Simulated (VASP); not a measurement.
# TiRh (P4/mmm) in VASP: further runs, part 2 of 2

VASP 6.6.1. The steps go on from the part before.

## Step 4: Electric field gradients, PBEsol (zz strain of +1 %)

Input file INCAR:

```
SYSTEM = TiRh
ALGO = Normal ; EDIFF = 1E-8
ENCUT = 400 ; GGA = PS
GGA_COMPAT = .False. ; ISIF = 2
ISMEAR = -1 ; LASPH = .True.
LCHARG = .False. ; LEFG = .True.
LREAL = .False. ; LWAVE = .False.
NBANDS = 20 ; NELM = 120
PREC = Accurate ; SIGMA = 0.05
```

Input file KPOINTS:

```
k-points
0
Gamma
  11 11 10
  0 0 0
```

Input file POSCAR:

```
TiRh
1.0
    2.9880000000      0.0000000000      0.0000000000
    0.0000000000      2.9880000000      0.0000000000
    0.0000000000      0.0000000000      3.3835000000
Ti Rh
1 1
Direct
    0.5000000000      0.5000000000      0.5000000000
    0.0000000000      0.0000000000      0.0000000000
```

Potentials or basis: VASP PAW PBE potentials, release 64 (Ti_sv, Rh_pv).

Run with:

```sh
> cat potpaw_PBE.64/Ti_sv/POTCAR potpaw_PBE.64/Rh_pv/POTCAR > POTCAR
> mpirun -np 1 vasp_std > vasp.out
```

OUTCAR:

```text
SYSTEM = TiRh
   EDIFF = 1E-8
   ENCUT = 400
   GGA = PS
   ISIF = 2
   ISMEAR = -1
   LASPH = .True.
   LREAL = .False.
   NELM = 120
   PREC = Accurate

 ion  position               nearest neighbor table
   1  0.500  0.500  0.500-   2 2.71   2 2.71   2 2.71   2 2.71   2 2.71   2 2.71   2 2.71   2 2.71

   2  0.000  0.000  0.000-   1 2.71   1 2.71   1 2.71   1 2.71   1 2.71   1 2.71   1 2.71   1 2.71

  LATTYP: Found a simple tetragonal cell.
 ALAT       =     2.9880000000
 C/A-ratio  =     1.1323627845

  Lattice vectors:

 A1 = (   2.9880000000,   0.0000000000,   0.0000000000)
 A2 = (   0.0000000000,   2.9880000000,   0.0000000000)
 A3 = (   0.0000000000,   0.0000000000,   3.3835000000)

Analysis of symmetry for initial positions (statically):
=====================================================================
 Subroutine PRICEL returns:
 Original cell was already a primitive cell.

 Routine SETGRP: Setting up the symmetry group for a
 simple tetragonal supercell.

 Subroutine GETGRP returns: Found 16 space group operations
 (whereof 16 operations were pure point group operations)
 out of a pool of 16 trial point group operations.

The static configuration has the point symmetry D_4h.

Analysis of symmetry for dynamics (positions and initial velocities):
=====================================================================
 Subroutine PRICEL returns:
 Original cell was already a primitive cell.

 Routine SETGRP: Setting up the symmetry group for a
 simple tetragonal supercell.

 Subroutine GETGRP returns: Found 16 space group operations
 (whereof 16 operations were pure point group operations)
 out of a pool of 16 trial point group operations.
[... 157 lines left out ...]
  band No.  band energies     occupation
      1     -46.8380      2.00000
      2     -36.2458      2.00000
      3     -36.2143      2.00000
      4     -36.2143      2.00000
      5     -23.1329      2.00000
      6     -23.0260      2.00000
[... 541 lines left out ...]
     19      17.6579      0.00000
     20      18.5732      0.00000

 [... further k-points ...]

------------------------ aborting loop because EDIFF is reached ----------------------------------------

  FORCE on cell =-STRESS in cart. coord.  units (eV):
  Direction    XX          YY          ZZ          XY          YZ          ZX
  --------------------------------------------------------------------------------------
  -------------------------------------------------------------------------------------
  Total       -1.8834807     -1.8834807     -1.5734617      0.0000000      0.0000000      0.0000000
  in kB      -99.8951466    -99.8951466    -83.4525051      0.0000000      0.0000000      0.0000000
  external PRESSURE =     -94.4142661 kB  Pullay stress =       0.0000000 kB

 VOLUME and BASIS-vectors are now :
 -----------------------------------------------------------------------------
  energy-cutoff  :      400.00
  volume of cell :       30.21
      direct lattice vectors                 reciprocal lattice vectors
     2.988000000  0.000000000  0.000000000     0.334672021  0.000000000  0.000000000
     0.000000000  2.988000000  0.000000000     0.000000000  0.334672021  0.000000000
     0.000000000  0.000000000  3.383500000     0.000000000  0.000000000  0.295551943

 POSITION                                       TOTAL-FORCE (eV/Angst)
 -----------------------------------------------------------------------------------
      1.49400      1.49400      1.69175         0.000000      0.000000      0.000000
      0.00000      0.00000      0.00000         0.000000      0.000000      0.000000
 -----------------------------------------------------------------------------------
    total drift:                               -0.000000      0.000000      0.000000

  FREE ENERGIE OF THE ION-ELECTRON SYSTEM (eV)
  ---------------------------------------------------
  free  energy   TOTEN  =       -17.9347244296 eV

  energy  without entropy=      -17.9158507533  energy(sigma->0) =      -17.92528759

 Electric field gradients (V/A^2)
---------------------------------------------------------------------
 ion       V_xx      V_yy      V_zz      V_xy      V_xz      V_yz
---------------------------------------------------------------------
   1       2.051     2.051    -4.102     0.000    -0.000    -0.000
   2     -13.895   -13.895    27.790     0.000    -0.000     0.000
---------------------------------------------------------------------

 Electric field gradients after diagonalization (V/A^2)
 (convention: |V_zz| > |V_xx| > |V_yy|)
----------------------------------------------------------------------
 ion       V_xx      V_yy      V_zz     asymmetry (V_yy - V_xx)/ V_zz
----------------------------------------------------------------------
   1       2.051     2.051    -4.102       0.000
   2     -13.895   -13.895    27.790       0.000
----------------------------------------------------------------------

           NMR quadrupolar parameters

 Cq : quadrupolar parameter    Cq=e*Q*V_zz/h
 eta: asymmetry parameters     (V_yy - V_xx)/ V_zz
 Q  : nuclear electric quadrupole moment in mb (millibarn)
----------------------------------------------------------------------
 ion       Cq(MHz)       eta       Q (mb)
----------------------------------------------------------------------
   1      -0.010       0.000       1.000
   2       0.067       0.000       1.000
----------------------------------------------------------------------
```

OSZICAR:

```text
N       E                     dE             d eps       ncg     rms          rms(c)
DAV:   1     0.264473716462E+03    0.26447E+03   -0.13008E+04  5136   0.134E+03
DAV:   2    -0.278050339729E+01   -0.26725E+03   -0.25927E+03  5316   0.428E+02
DAV:   3    -0.197789504843E+02   -0.16998E+02   -0.16752E+02  8492   0.994E+01
DAV:   4    -0.203523778643E+02   -0.57343E+00   -0.57210E+00  6008   0.139E+01
DAV:   5    -0.203668295773E+02   -0.14452E-01   -0.14451E-01  6516   0.190E+00    0.124E+01
DAV:   6    -0.189343534224E+02    0.14325E+01   -0.11954E+01  5208   0.311E+01    0.105E+01
DAV:   7    -0.182554199110E+02    0.67893E+00   -0.12136E+01  5496   0.230E+01    0.426E+00
DAV:   8    -0.179334614363E+02    0.32196E+00   -0.11185E+00  5844   0.845E+00    0.124E+00
DAV:   9    -0.179384263525E+02   -0.49649E-02   -0.66905E-02  6088   0.176E+00    0.749E-01
DAV:  10    -0.179346675518E+02    0.37588E-02   -0.26936E-02  5720   0.138E+00    0.118E-01
DAV:  11    -0.179349333006E+02   -0.26575E-03   -0.86223E-04  5780   0.271E-01    0.112E-01
DAV:  12    -0.179347272639E+02    0.20604E-03   -0.64001E-04  5792   0.163E-01    0.227E-02
DAV:  13    -0.179347254537E+02    0.18102E-05   -0.11733E-05  5548   0.312E-02    0.874E-03
DAV:  14    -0.179347245874E+02    0.86626E-06   -0.79066E-07  6280   0.740E-03    0.450E-03
DAV:  15    -0.179347244300E+02    0.15741E-06   -0.62005E-07  5652   0.576E-03    0.660E-04
DAV:  16    -0.179347244296E+02    0.41427E-09   -0.21292E-08  5268   0.160E-03
   1 F= -.17934724E+02 E0= -.17925288E+02  d E =-.188737E-01
```

It took 47 s on 1 thread of Intel Xeon (Emerald Rapids), shared host; peak memory 0.17 GiB.

Results:

| Item | Value |
| --- | --- |
| Free energy | -17.9347 eV |
| Pressure | -9.4 GPa |
| Band gap on the k mesh | zero (an odd number of electrons rules out a gap without spin polarisation) |
| Largest electric field gradient by atom | Ti -4.1; Rh +27.8 V/Å² |

Electric field gradients, principal values (V/Å²):
| atom | least | middle | greatest (by size) |
| --- | --- | --- | --- |
| 1 Ti | 2.051 | 2.051 | -4.102 |
| 2 Rh | -13.895 | -13.895 | 27.790 |

Caveat: the cell differs from its parent crystal (zz strain of +1 %); the cell stands under tension; without QUAD_EFG the Cq values of the log hold for a quadrupole moment of 1 mb, not for the nuclei; the PAW data sets were made with another functional, which shifts forces and pressure a little.
